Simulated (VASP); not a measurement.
**CaNi3: structure and properties in VASP**

How well does LDA reproduce what experiment finds for CaNi3? The cell is relaxed first, and properties follow on it. The steps: full relaxation (LDA), second relaxation, single point with fields (LDA), band structure (LDA), total and projected DOS (LDA), volume scan with LDA, fit for LDA and independent-particle dielectric function (LDA). The start is a computed cell from the Materials Project.

Main program and level: VASP 6.6.1; LDA, spin-polarised from a ferromagnetic start; plane waves and PAW (Ca_sv, Ni).

Experimental background.

“Nearly itinerant ferromagnetism in CaNi2 and CaNi3” (2012, arxiv:1204.6355) quotes from earlier work for CaNi3, trigonal, hexagonal setting (powder): lattice constant a (hexagonal a, earlier literature) 5.052 Å [literature value quoted for comparison]; lattice constant c (hexagonal c, earlier literature) 24.45 Å [literature value quoted for comparison].

**1. Starting point**

Before any relaxation, the start is as follows. Symmetry: R-3m, No. 166, trigonal system. Conventional cell: a = 4.977 Å, b = 4.977 Å, c = 23.991 Å, α = 90.00°, β = 90.00°, γ = 120.00°. Ca has 12 Ni at 2.87 to 3.05 Å and 3 Ca at 3.14 Å nearest. Nearest to Ca lie 18 Ni at 2.87 to 3.16 Å. Ni has 7 Ni at 2.41 to 2.50 Å and 5 Ca at 2.87 to 3.16 Å nearest. Ni has 9 Ni at 2.41 to 2.87 Å and 3 Ca at 2.87 Å nearest. Nearest to Ni lie 6 Ni at 2.50 Å and 6 Ca at 2.94 Å. Farther neighbours are not listed.

As a file:

```cif
data_structure
_symmetry_space_group_name_H-M 'R-3m:H'
_symmetry_Int_Tables_number 166
_cell_length_a 4.9771
_cell_length_b 4.9771
_cell_length_c 23.9912
_cell_angle_alpha 90.000
_cell_angle_beta 90.000
_cell_angle_gamma 120.000
_cell_volume 514.69
loop_
_atom_site_label
_atom_site_type_symbol
_atom_site_symmetry_multiplicity
_atom_site_Wyckoff_symbol
_atom_site_fract_x
_atom_site_fract_y
_atom_site_fract_z
_atom_site_occupancy
Ca1 Ca 6 c 0.00000 0.00000 0.85969 1
Ca2 Ca 3 a 0.00000 0.00000 0.00000 1
Ni1 Ni 18 h 0.99836 0.49918 0.91898 1
Ni2 Ni 6 c 0.00000 0.00000 0.66747 1
Ni3 Ni 3 b 0.66667 0.33333 0.83333 1
```

**2. Full relaxation (LDA)**

Properties are meant for the cell that this level of theory prefers, so cell and atoms are relaxed first (ISIF = 3) until forces and stress are small; EDIFFG sets the threshold. LDA, the lowest rung, knows the local density alone.

File INCAR:

```
SYSTEM = CaNi3
PREC = Accurate
ENCUT = 400
EDIFF = 1E-06
NELM = 100
ISMEAR = 1
SIGMA = 0.2
LREAL = .FALSE.
ALGO = Normal
GGA = CA
NBANDS = 86
ISPIN = 2
MAGMOM = 0 0 0 1 1 1 1 1 1 1 1 1
LASPH = .TRUE.
LMAXMIX = 4
LORBIT = 11
LWAVE = .FALSE.
LCHARG = .FALSE.
KPAR = 8
IBRION = 2
NSW = 60
ISIF = 3
EDIFFG = -0.01
```

File POSCAR:

```
CaNi3
1.0
    2.4885700697      4.3103297988      0.0000000000
   -2.4885700697      4.3103297988      0.0000000000
    0.0000000000     -2.8735531992      7.9970610000
Ca Ni
3 9
Direct
    0.8596946700      0.8596946700      0.5790840100
    0.1403053300      0.1403053300      0.4209159900
    0.0000000000      0.0000000000      0.0000000000
    0.9173450000      0.4198005000      0.7569460000
    0.4198005000      0.4198005000      0.7569460000
    0.4198005000      0.9173450000      0.7569460000
    0.0826550000      0.5801995000      0.2430540000
    0.5801995000      0.5801995000      0.2430540000
    0.5801995000      0.0826550000      0.2430540000
    0.6674666700      0.6674666700      0.0024000100
    0.3325333300      0.3325333300      0.9975999900
    0.5000000000      0.5000000000      0.5000000000
```

File KPOINTS:

```
Automatic mesh
0
Gamma
5 5 5
0 0 0
```

PAW data sets: Ca_sv and Ni (LDA family, release 64).

Command:

```
mpirun -np 8 vasp_std
```

Output:

```text
[banner, memory and clock lines left out]
running    8 mpi-ranks, on    1 nodes
 distrk:  each k-point on    1 cores,    8 groups
 distr:  one band on    1 cores,    1 groups

 POSCAR found type information on POSCAR CaNi
 POSCAR found :  2 types and      12 ions
|                                                                             |
|           W    W    AA    RRRRR   N    N  II  N    N   GGGG   !!!           |
|           W    W   A  A   R    R  NN   N  II  NN   N  G    G  !!!           |
|           W    W  A    A  R    R  N N  N  II  N N  N  G       !!!           |
|           W WW W  AAAAAA  RRRRR   N  N N  II  N  N N  G  GGG   !            |
|           WW  WW  A    A  R   R   N   NN  II  N   NN  G    G                |
|           W    W  A    A  R    R  N    N  II  N    N   GGGG   !!!           |
|                                                                             |
|     For optimal performance we recommend to set                             |
|       NCORE = 2 up to number-of-cores-per-socket                            |
|     NCORE specifies how many cores store one orbital (NPAR=cpu/NCORE).      |
|     This setting can greatly improve the performance of VASP for DFT.       |
|     The default, NCORE=1 might be grossly inefficient on modern             |
|     multi-core architectures or massively parallel machines. Do your        |
|     Unfortunately you need to use the default for GW and RPA                |
|     calculations (for HF NCORE is supported but not extensively tested      |
|     yet).                                                                   |
|                                                                             |

 LDA part: xc-table for (Slater(with rela. corr.)+CA(PZ))
 , standard interpolation
 POSCAR, INCAR and KPOINTS ok, starting setup
 FFT: planning ... GRIDC
 FFT: planning ... GRID_SOFT
 FFT: planning ... GRID
 WAVECAR not read
 entering main loop
       N       E                     dE             d eps       ncg     rms          rms(c)
DAV:   1     0.100498697728E+04    0.10050E+04   -0.42727E+04  6536   0.148E+03
DAV:   2     0.242792600840E+02   -0.98071E+03   -0.93442E+03  6536   0.386E+02
DAV:   3    -0.756087219722E+02   -0.99888E+02   -0.87963E+02  7466   0.141E+02
DAV:   4    -0.832270502318E+02   -0.76183E+01   -0.74284E+01 10456   0.328E+01
DAV:   5    -0.836143670749E+02   -0.38732E+00   -0.38617E+00 10698   0.562E+00    0.413E+01
DAV:   6    -0.119176645858E+03   -0.35562E+02   -0.28653E+02  7938   0.164E+02    0.730E+01
DAV:   7    -0.729503465847E+02    0.46226E+02   -0.10920E+02  7810   0.801E+01    0.195E+01
DAV:   8    -0.717302986734E+02    0.12200E+01   -0.17222E+01  8632   0.536E+01    0.368E+01
DAV:   9    -0.680842971958E+02    0.36460E+01   -0.43748E+01  8618   0.277E+01    0.581E+00
DAV:  10    -0.678625382765E+02    0.22176E+00   -0.17606E+00  9488   0.110E+01    0.317E+00
DAV:  11    -0.681098522682E+02   -0.24731E+00   -0.10369E+00  9920   0.145E+01    0.825E+00
DAV:  12    -0.678216944011E+02    0.28816E+00   -0.12246E+00  8244   0.127E+01    0.150E+00
DAV:  13    -0.678220805297E+02   -0.38613E-03   -0.90859E-02  7656   0.202E+00    0.800E-01
DAV:  14    -0.678188762754E+02    0.32043E-02   -0.12181E-02  9384   0.853E-01    0.492E-01
DAV:  15    -0.678186777137E+02    0.19856E-03   -0.54608E-03  8842   0.474E-01    0.302E-01
DAV:  16    -0.678184726527E+02    0.20506E-03   -0.72874E-04  8808   0.194E-01    0.211E-01
DAV:  17    -0.678183088780E+02    0.16377E-03   -0.20271E-04  8506   0.988E-02    0.125E-01
DAV:  18    -0.678182499564E+02    0.58922E-04   -0.81974E-05  9392   0.584E-02    0.769E-02
DAV:  19    -0.678182347704E+02    0.15186E-04   -0.34172E-05  7428   0.334E-02    0.593E-02
DAV:  20    -0.678182135985E+02    0.21172E-04   -0.13550E-05  8520   0.583E-02    0.251E-02
DAV:  21    -0.678182102193E+02    0.33792E-05   -0.14625E-05  9512   0.461E-02    0.782E-03
DAV:  22    -0.678182103891E+02   -0.16983E-06   -0.43961E-06  6070   0.145E-02
   1 F= -.67818210E+02 E0= -.67819721E+02  d E =-.678182E+02  mag=     1.7640
 curvature:   0.00 expect dE= 0.000E+00 dE for cont linesearch  0.000E+00
 trial: gam= 0.00000 g(F)=  0.514E-02 g(S)=  0.103E+01 ort = 0.000E+00 (trialstep = 0.100E+01)
 search vector abs. value=  0.104E+01
 bond charge predicted
       N       E                     dE             d eps       ncg     rms          rms(c)
DAV:   1    -0.102177224400E+03   -0.34359E+02   -0.34882E+02  7372   0.123E+02    0.555E+01
DAV:   2    -0.134590304493E+03   -0.32413E+02   -0.44339E+02  8100   0.201E+02    0.767E+01
DAV:   3    -0.721641046696E+02    0.62426E+02   -0.15546E+02  7748   0.938E+01    0.160E+01
DAV:   4    -0.686853968061E+02    0.34787E+01   -0.20091E+01  8698   0.332E+01    0.115E+01
DAV:   5    -0.692796094893E+02   -0.59421E+00   -0.11140E+01 10360   0.329E+01    0.133E+01
DAV:   6    -0.688712134929E+02    0.40840E+00   -0.62926E+00 10404   0.287E+01    0.110E+01
DAV:   7    -0.679878773463E+02    0.88334E+00   -0.16938E+00  8552   0.233E+01    0.493E+00
DAV:   8    -0.680299923691E+02   -0.42115E-01   -0.51168E-01 10838   0.490E+00    0.321E+00
DAV:   9    -0.680320430768E+02   -0.20507E-02   -0.12206E-01  8496   0.434E+00    0.184E+00
DAV:  10    -0.680295582953E+02    0.24848E-02   -0.59003E-02 12432   0.199E+00    0.631E-01
DAV:  11    -0.680300433722E+02   -0.48508E-03   -0.58802E-03  9440   0.522E-01    0.430E-01
DAV:  12    -0.680298093210E+02    0.23405E-03   -0.17521E-03  8064   0.487E-01    0.182E-01
DAV:  13    -0.680296392287E+02    0.17009E-03   -0.56778E-04  8300   0.262E-01    0.299E-02
DAV:  14    -0.680296517617E+02   -0.12533E-04   -0.16436E-04  8916   0.772E-02    0.248E-02
DAV:  15    -0.680296505648E+02    0.11969E-05   -0.11675E-05  9708   0.279E-02    0.899E-03
DAV:  16    -0.680296507156E+02   -0.15081E-06   -0.12729E-06  4696   0.115E-02
   2 F= -.68029651E+02 E0= -.68024865E+02  d E =-.211440E+00  mag=     0.1799
[...]
3 F= -.68160506E+02 E0= -.68154561E+02  d E =-.342296E+00  mag=     0.0006
[...]
4 F= -.68160472E+02 E0= -.68154559E+02  d E =-.342262E+00  mag=     0.0010
[...]
5 F= -.68163272E+02 E0= -.68157452E+02  d E =-.279953E-02  mag=     0.0014
[...]
6 F= -.68163663E+02 E0= -.68157887E+02  d E =-.319016E-02  mag=     0.0019
 curvature:  -0.73 expect dE=-0.470E-03 dE for cont linesearch -0.697E-06
 trial: gam= 0.10426 g(F)=  0.508E-03 g(S)=  0.138E-03 ort =-0.674E-04 (trialstep = 0.103E+01)
 search vector abs. value=  0.683E-03
 bond charge predicted
       N       E                     dE             d eps       ncg     rms          rms(c)
DAV:   1    -0.681675346992E+02   -0.38721E-02   -0.15504E-01  7592   0.178E+00    0.580E-01
DAV:   2    -0.681738139931E+02   -0.62793E-02   -0.54568E-02  8096   0.199E+00    0.915E-01
DAV:   3    -0.681652731569E+02    0.85408E-02   -0.24944E-02  7740   0.210E+00    0.455E-01
DAV:   4    -0.681641923134E+02    0.10808E-02   -0.63617E-03  8212   0.115E+00    0.138E-01
DAV:   5    -0.681645704436E+02   -0.37813E-03   -0.23183E-03  8844   0.634E-01    0.290E-01
DAV:   6    -0.681640463920E+02    0.52405E-03   -0.15622E-03  8840   0.574E-01    0.629E-02
DAV:   7    -0.681640205774E+02    0.25815E-04   -0.14178E-04 10204   0.848E-02    0.218E-02
DAV:   8    -0.681640211188E+02   -0.54138E-06   -0.10351E-05  8200   0.209E-02    0.116E-02
DAV:   9    -0.681640214063E+02   -0.28744E-06   -0.15342E-06  4856   0.912E-03
   7 F= -.68164021E+02 E0= -.68158167E+02  d E =-.358832E-03  mag=     0.0027
 trial-energy change:   -0.000359  1 .order   -0.000321   -0.000657    0.000015
 step:   1.0112(harm=  1.0054)  dis= 0.00203  next Energy=   -68.164022 (dE=-0.359E-03)
 reached required accuracy - stopping structural energy minimisation
```

It took 5 min on 8 MPI ranks of Intel Xeon 6975P-C (Granite Rapids), shared host; peak memory 3.5 GiB; 38 min of CPU time.

Lines that name or quote the potential files are left out of all logs, and their timing lines are given in words.

(Part 1 of 9 ends here.)

[Lines on the potential files, build, host, timing and source positions are cut from VASP's logs without a mark.]

[Logs are printed without paths, hosts, clocks, repeated set-up lines and the standing remarks that a program may print on its own settings, such as how far it seeks lower states.]

[Hosts, paths, dates, database ids (printed as entryN), source tags and the programs' standing remarks are cut or masked in the printed files.]

[A measured line is paired with the nearest computed mode of its activity, which favours agreement.]

[In band tables of VASP the shares of atoms and orbitals are scaled to a sum of 1 inside the atoms' spheres.]
